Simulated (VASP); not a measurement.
# Ta2O5 (P1) in VASP: single point with PBEsol

Aim: the single point of Ta2O5 with PBEsol.

Everything below comes from runs of VASP 6.6.1. Logs are shortened: lines on timing, memory, paths and dates and some standing lists are left out, and cuts for length are marked.

## Step 1: The cell of the first run

The typed cell holds 7 atoms: a = 3.838 Å, b = 3.870 Å, c = 6.771 Å, α = 90.26°, β = 106.42°, γ = 90.00°.

## Step 2: Single point, PBEsol

INCAR reads:

```
PREC     = Accurate       # precision mode
ENCUT    = 520            # plane-wave cutoff, eV
EDIFF    = 1E-7           # SCF threshold, eV
ISMEAR   = 0              # smearing method
SIGMA    = 0.01           # smearing width, eV
LREAL    = False          # projectors in reciprocal space
LASPH    = True           # aspherical terms in the spheres
NELM     = 60             # most SCF steps
ALGO     = Normal         # electronic algorithm
ISIF     = 2              # what is computed and relaxed
LWAVE    = False          # write WAVECAR
LCHARG   = False          # write CHGCAR
GGA      = PS             # functional
NBANDS   = 35             # bands
```

KPOINTS reads:

```
Automatic mesh
0
Gamma
  6 6 4
```

POSCAR reads:

```
Ta2O5
1.0
    3.8283549761      0.0049166545     -0.2736467490
   -0.0034935122      3.8703794299      0.0205009346
   -1.4463601283     -0.0675100433      6.6145631724
Ta O
2 5
Direct
    0.8520949034      0.0216333086      1.0537649833
    0.5594320144      0.9783653988      0.4690837836
    0.8555288529      0.5064817463      1.0602265945
    0.5556461706      0.4935184624      0.4626413073
    0.3910438480      0.0012288780      0.1317220846
    1.0203646802      0.9987716955      0.3911339781
    0.7058895306      0.0000005103      0.7614272686
```

Potentials or basis: VASP PAW PBE potentials, release 64 (Ta_pv, O).

Started as:

```console
> cat potpaw_PBE.64/Ta_pv/POTCAR potpaw_PBE.64/O/POTCAR > POTCAR
> mpirun -np 1 vasp_std > vasp.out
```

OUTCAR:

```text
PREC = Accurate
   ENCUT = 520
   EDIFF = 1E-7
   ISMEAR = 0
   LREAL = False
   LASPH = True
   NELM = 60
   ISIF = 2
   GGA = PS

 ion  position               nearest neighbor table
   1  0.852  0.022  0.054-   3 1.88   7 1.90   5 1.99   5 1.99   3 1.99   6 2.19   2 3.31   2 3.32

   2  0.559  0.978  0.469-   4 1.88   7 1.90   6 1.99   6 1.99   4 1.99   5 2.19   1 3.31   1 3.32

   3  0.856  0.506  0.060-   1 1.88   1 1.99
   4  0.556  0.494  0.463-   2 1.88   2 1.99
   5  0.391  0.001  0.132-   1 1.99   1 1.99   2 2.19
   6  0.020  0.999  0.391-   2 1.99   2 1.99   1 2.19
   7  0.706  0.000  0.761-   1 1.90   2 1.90

  LATTYP: Found a triclinic cell.
 ALAT       =     5.4508153670
 B/A-ratio  =     0.7100653831
 C/A-ratio  =     1.5928569389
 COS(alpha) =     0.0035870764
 COS(beta)  =     0.4698347178
 COS(gamma) =     0.7100632548

  Lattice vectors:

 A1 = (  -3.8318484883,   3.8654627754,   0.2941476836)
 A2 = (  -0.0034935122,   3.8703794299,   0.0205009346)
 A3 = (  -6.2103498239,   0.0576767343,  -6.0672696744)

Analysis of symmetry for initial positions (statically):
=====================================================================
 Subroutine PRICEL returns:
 Original cell was already a primitive cell.

 Routine SETGRP: Setting up the symmetry group for a
 triclinic supercell.

 Subroutine GETGRP returns: Found  1 space group operations
 (whereof  1 operations were pure point group operations)
 out of a pool of  2 trial point group operations.

The static configuration has the point symmetry C_1 .

Analysis of symmetry for dynamics (positions and initial velocities):
=====================================================================
 Subroutine PRICEL returns:
 Original cell was already a primitive cell.

 Routine SETGRP: Setting up the symmetry group for a
 triclinic supercell.

 Subroutine GETGRP returns: Found  1 space group operations
 (whereof  1 operations were pure point group operations)
 out of a pool of  2 trial point group operations.

The dynamic configuration has the point symmetry C_1 .

 Subroutine INISYM returns: Found  1 space group operations
 (whereof  1 operations are pure point group operations),
 and found     1 'primitive' translations

----------------------------------------------------------------------------------------

                                     Primitive cell

  volume of cell :      96.4826

  direct lattice vectors                    reciprocal lattice vectors
     3.828354976  0.004916655 -0.273646749     0.265356301 -0.000067822  0.058022909
    -0.003493512  3.870379430  0.020500935    -0.000145597  0.258358671  0.002605043
    -1.446360128 -0.067510043  6.614563172     0.010978333 -0.000803553  0.153573917

  length of vectors
     3.838125655  3.870435302  6.771186099     0.271625899  0.258371845  0.153967910

  position of ions in fractional coordinates (direct lattice)
     0.852094903  0.021633309  0.053764983
     0.559432014  0.978365399  0.469083784
     0.855528853  0.506481746  0.060226595
     0.555646171  0.493518462  0.462641307
     0.391043848  0.001228878  0.131722085
     0.020364680  0.998771695  0.391133978
     0.705889531  0.000000510  0.761427269

  ion indices of the primitive-cell ions
   primitive index   ion index
                 1           1
                 2           2
                 3           3
                 4           4
                 5           5
                 6           6
                 7           7

----------------------------------------------------------------------------------------

 KPOINTS: Automatic mesh

Automatic generation of k-mesh.
 Grid dimensions read from file:
 generate k-points for:    6    6    4

 Generating k-lattice:

  Cartesian coordinates                     Fractional coordinates (reciprocal lattice)
     0.044226050 -0.000011304  0.009670485     0.166666667  0.000000000  0.000000000
    -0.000024266  0.043059778  0.000434174    -0.000000000  0.166666667  0.000000000
     0.002744583 -0.000200888  0.038393479     0.000000000  0.000000000  0.250000000

  Length of vectors
     0.045270983  0.043061974  0.038491978

  Shift w.r.t. Gamma in fractional coordinates (k-lattice)
     0.000000000  0.000000000  0.000000000

 Subroutine IBZKPT returns following result:
 ===========================================

 Found     76 irreducible k-points:

 Following reciprocal coordinates:
            Coordinates               Weight
  0.000000  0.000000  0.000000      1.000000
  0.166667 -0.000000  0.000000      2.000000
  0.333333 -0.000000  0.000000      2.000000
  0.500000  0.000000  0.000000      1.000000
 -0.000000  0.166667 -0.000000      2.000000
  0.166667  0.166667  0.000000      2.000000
[... 16 lines left out ...]
  0.333333  0.000000  0.250000      2.000000
  0.500000 -0.000000  0.250000      2.000000
 [... further k-points ...]
   k-points           NKPTS =     76   k-points in BZ     NKDIM =     76   number of bands    NBANDS=     35
   number of dos      NEDOS =    301   number of ions     NIONS =      7
   total plane-waves  NPLWV =  45000
   dimension x,y,z NGX =    30 NGY =   30 NGZ =   50
   dimension x,y,z NGXF=    60 NGYF=   60 NGZF=  100
   ions per type =               2   5
   NGX,Y,Z   is equivalent  to a cutoff of  12.99, 12.89, 12.28 a.u.
   NGXF,Y,Z  is equivalent  to a cutoff of  25.99, 25.77, 24.55 a.u.
 SYSTEM =  unknown system
   PREC   = accura    normal or accurate (medium, high low for compatibility)
   ISTART =      0    job   : 0-new  1-cont  2-samecut
   ICHARG =      2    charge: 1-file 2-atom 10-const
   ISPIN  =      1    spin polarized calculation?
   LNONCOLLINEAR =      F non collinear calculations
   LSORBIT =      F    spin-orbit coupling
   LASPH  =      T    aspherical Exc in radial PAW
   ENCUT  =  520.0 eV  38.22 Ry    6.18 a.u.   7.14  7.20 12.59*2*pi/ulx,y,z
   NELM   =     60;   NELMIN=  2; NELMDL= -5     # of ELM steps
   EDIFF  = 0.1E-06   stopping-criterion for ELM
   LREAL  =      F    real-space projection
   EDIFFG = 0.1E-05   stopping-criterion for IOM
   NSW    =      0    number of steps for IOM
   IBRION =     -1    ionic relax: 0-MD 1-quasi-New 2-CG
   NFREE  =      0    steps in history (QN), initial steepest desc. (CG)
   ISIF   =      2    stress and relaxation
   ISYM   =      2    0-nonsym 1-usesym 2-fastsym
   POTIM  = 0.5000    time-step for ionic-motion
   TEBEG  =    0.0;   TEEND  =   0.0 temperature during run
   PSTRESS=    0.0 pullay stress
   NELECT =      52.0000    total number of electrons
   NUPDOWN=      -1.0000    fix difference up-down
   EMIN   =  10.00;   EMAX   =-10.00  energy-range for DOS
   EFERMI =   0.00;   METHOD = LEGACY
   ISMEAR =     0;   SIGMA  =   0.01  broadening in eV -4-tet -1-fermi 0-gaus
   EFERMI_NEDOS =   21; number of points for ismear=-14 and -15
   IALGO  =     38    algorithm
   IMIX   =      4    mixing-type and parameters
     AMIX     =   0.40;   BMIX     =  1.00
     AMIX_MAG =   1.60;   BMIX_MAG =  1.00
  volume/ion in A,a.u.               =      13.78        93.01
  Fermi-wavevector in a.u.,A,eV,Ry     =   1.332272  2.517630 24.149656  1.774950
  Thomas-Fermi vector in A             =   2.461220
   LORBIT       =      0    0 simple, 1 ext, 2 COOP (PROOUT), +10 PAW based schemes
   GGA     = PS    functional components
   LHFCALC =     F    Hartree Fock is set to
   AEXX    =    0.0000 exact exchange contribution
   IVDW    =     0    specifies the selected vdW correction
   LEPSILON=     F    determine dielectric tensor
   LRPA    =     F    only Hartree local field effects (RPA)
 non-spin polarized calculation
 Gauss-broadening in eV      SIGMA  =   0.01
  energy-cutoff  :      520.00
  volume of cell :       96.48
 maximum number of plane-waves:      2618
 NGX is ok and might be reduce to    30
   NGX = 15   NGY = 15   NGZ = 25

 number of electron      52.0000010 magnetization

 Free energy of the ion-electron system (eV)
  ---------------------------------------------------
  ext. energy  EPLUGINS =         0.00000000
  ---------------------------------------------------
  free energy    TOTEN  =       -71.12830548 eV

  energy without entropy =      -71.12830548  energy(sigma->0) =      -71.12830548

 E-fermi :   0.9622     XC(G=0): -10.1465

 val. band max:        0.8991410850   @ k =   0.5000   0.5000   0.5000
 cond. band min:       3.0977507136   @ k =   0.0000   0.0000   0.5000
 fundamental gap:      2.1986096286
 Fermi energy:         0.9621975564

 k-point     1 :       0.0000    0.0000    0.0000
  band No.  band energies     occupation
      1     -33.6622      2.00000
      2     -33.4784      2.00000
      3     -33.4143      2.00000
      4     -33.4051      2.00000
      5     -33.2857      2.00000
      6     -33.2654      2.00000
[... 27 lines left out ...]
     34       8.2407      0.00000
     35       8.3738      0.00000

 k-point     2 :       0.1667   -0.0000    0.0000
  band No.  band energies     occupation
      1     -33.6575      2.00000
      2     -33.5178      2.00000
      3     -33.4374      2.00000
      4     -33.4051      2.00000
      5     -33.2833      2.00000
      6     -33.2655      2.00000
[... 27 lines left out ...]
     34       8.2495      0.00000
     35       8.7246      0.00000

 k-point     3 :       0.3333   -0.0000    0.0000
  band No.  band energies     occupation
      1     -33.6529      2.00000
      2     -33.5879      2.00000
      3     -33.4726      2.00000
      4     -33.4184      2.00000
      5     -33.2774      2.00000
      6     -33.2668      2.00000
[... 27 lines left out ...]
     34       8.2339      0.00000
     35       9.1259      0.00000
[... 723 lines left out ...]
 k-point    23 :       0.3333    0.0000    0.2500
  band No.  band energies     occupation
      1     -33.6201      2.00000
      2     -33.6014      2.00000
      3     -33.4718      2.00000
      4     -33.4399      2.00000
      5     -33.2751      2.00000
      6     -33.2690      2.00000
[... 27 lines left out ...]
     34       8.7895      0.00000
     35       9.2651      0.00000

 k-point    24 :       0.5000   -0.0000    0.2500
  band No.  band energies     occupation
      1     -33.6545      2.00000
      2     -33.6215      2.00000
      3     -33.4824      2.00000
      4     -33.4296      2.00000
      5     -33.2725      2.00000
      6     -33.2694      2.00000
[... 27 lines left out ...]
     34       9.1679      0.00000
     35       9.1829      0.00000

 [... further k-points ...]

------------------------ aborting loop because EDIFF is reached ----------------------------------------

  FORCE on cell =-STRESS in cart. coord.  units (eV):
  Direction    XX          YY          ZZ          XY          YZ          ZX
  --------------------------------------------------------------------------------------
  -------------------------------------------------------------------------------------
  Total        0.4132330      0.7368331      0.4660143     -0.0000537      0.0127897     -0.0006296
  in kB        6.8620968     12.2357597      7.7385757     -0.0008914      0.2123843     -0.0104547
  external PRESSURE =       8.9454774 kB  Pullay stress =       0.0000000 kB

 VOLUME and BASIS-vectors are now :
 -----------------------------------------------------------------------------
  energy-cutoff  :      520.00
  volume of cell :       96.48
      direct lattice vectors                 reciprocal lattice vectors
     3.828354976  0.004916655 -0.273646749     0.265356301 -0.000067822  0.058022909
    -0.003493512  3.870379430  0.020500935    -0.000145597  0.258358671  0.002605043
    -1.446360128 -0.067510043  6.614563172     0.010978333 -0.000803553  0.153573917

 POSITION                                       TOTAL-FORCE (eV/Angst)
 -----------------------------------------------------------------------------------
      3.18428      0.08429      0.12290         0.003778     -0.071566      0.058259
      1.45982      3.75773      2.96975        -0.005363      0.071501     -0.057680
      3.18639      1.96042      0.17464         0.000349      0.079613      0.004049
      1.45634      1.88160      2.91824         0.000148     -0.079603     -0.004123
      1.30653     -0.00221      0.76430        -0.000121     -0.003390      0.007832
     -0.49125      3.83932      2.60208         0.001263      0.003446     -0.008087
      1.60110     -0.04793      4.84334        -0.000054     -0.000001     -0.000250
 -----------------------------------------------------------------------------------
    total drift:                                0.001840     -0.000009     -0.001181

  FREE ENERGIE OF THE ION-ELECTRON SYSTEM (eV)
  ---------------------------------------------------
  free  energy   TOTEN  =       -71.1283054771 eV

  energy  without entropy=      -71.1283054771  energy(sigma->0) =      -71.12830548
```

Run time: 4.9 min. Hardware: 1 thread of Intel Xeon Platinum 8259CL at 2.50GHz (Skylake/Cascade Lake), shared host; peak memory 0.33 GiB.

Results:

```yaml
Free_energy: -71.1283 eV
Pressure: 0.9 GPa
Largest_force: 0.092 eV/Å
Band_gap_on_the_k_mesh: 2.20 eV (least direct gap 2.89 eV)
```

Forces in eV/Å, atoms in the order of the input:
```
Ta   0.004 -0.072  0.058
Ta  -0.005  0.072 -0.058
O    0.000  0.080  0.004
O    0.000 -0.080 -0.004
O    0.000 -0.003  0.008
O    0.001  0.003 -0.008
O    0.000  0.000  0.000
```

Levels at points of the mesh, in eV from the valence-band top:
| k point | band 22 | band 23 | band 24 | band 25 | band 26 | band 27 | band 28 | band 29 | band 30 | band 31 |
| --- | --- | --- | --- | --- | --- | --- | --- | --- | --- | --- |
| (0.00, 0.00, 0.00) | -1.11 | -0.93 | -0.82 | -0.68 | -0.59 | 2.30 | 2.63 | 2.88 | 4.34 | 4.43 |
| (0.50, 0.00, 0.00) | -1.53 | -1.16 | -1.11 | -0.96 | -0.77 | 2.56 | 3.14 | 4.04 | 4.69 | 4.80 |
| (0.00, 0.50, 0.00) | -2.40 | -2.35 | -1.78 | -1.65 | -0.28 | 4.23 | 5.45 | 5.75 | 5.76 | 5.92 |
| (0.50, 0.50, 0.00) | -2.49 | -1.96 | -0.61 | -0.12 | 0.00 | 3.22 | 5.01 | 5.60 | 6.20 | 6.45 |
| (0.00, 0.00, 0.50) | -1.11 | -0.94 | -0.92 | -0.83 | -0.76 | 2.20 | 2.75 | 2.79 | 4.17 | 4.69 |
| (0.50, 0.00, 0.50) | -1.53 | -1.17 | -1.10 | -0.96 | -0.76 | 2.57 | 3.14 | 4.03 | 4.69 | 4.80 |
| (0.00, 0.50, 0.50) | -2.31 | -2.14 | -1.80 | -1.33 | -0.28 | 4.08 | 5.50 | 5.51 | 5.56 | 5.94 |
| (0.50, 0.50, 0.50) | -2.48 | -1.96 | -0.62 | -0.12 | 0.00 | 3.21 | 5.02 | 5.60 | 6.20 | 6.45 |

Caveat: the PAW data sets were made with another functional, which shifts forces and pressure a little; spin-orbit coupling is left out, which moves the levels of the heavy elements. A k mesh can miss the band edges.
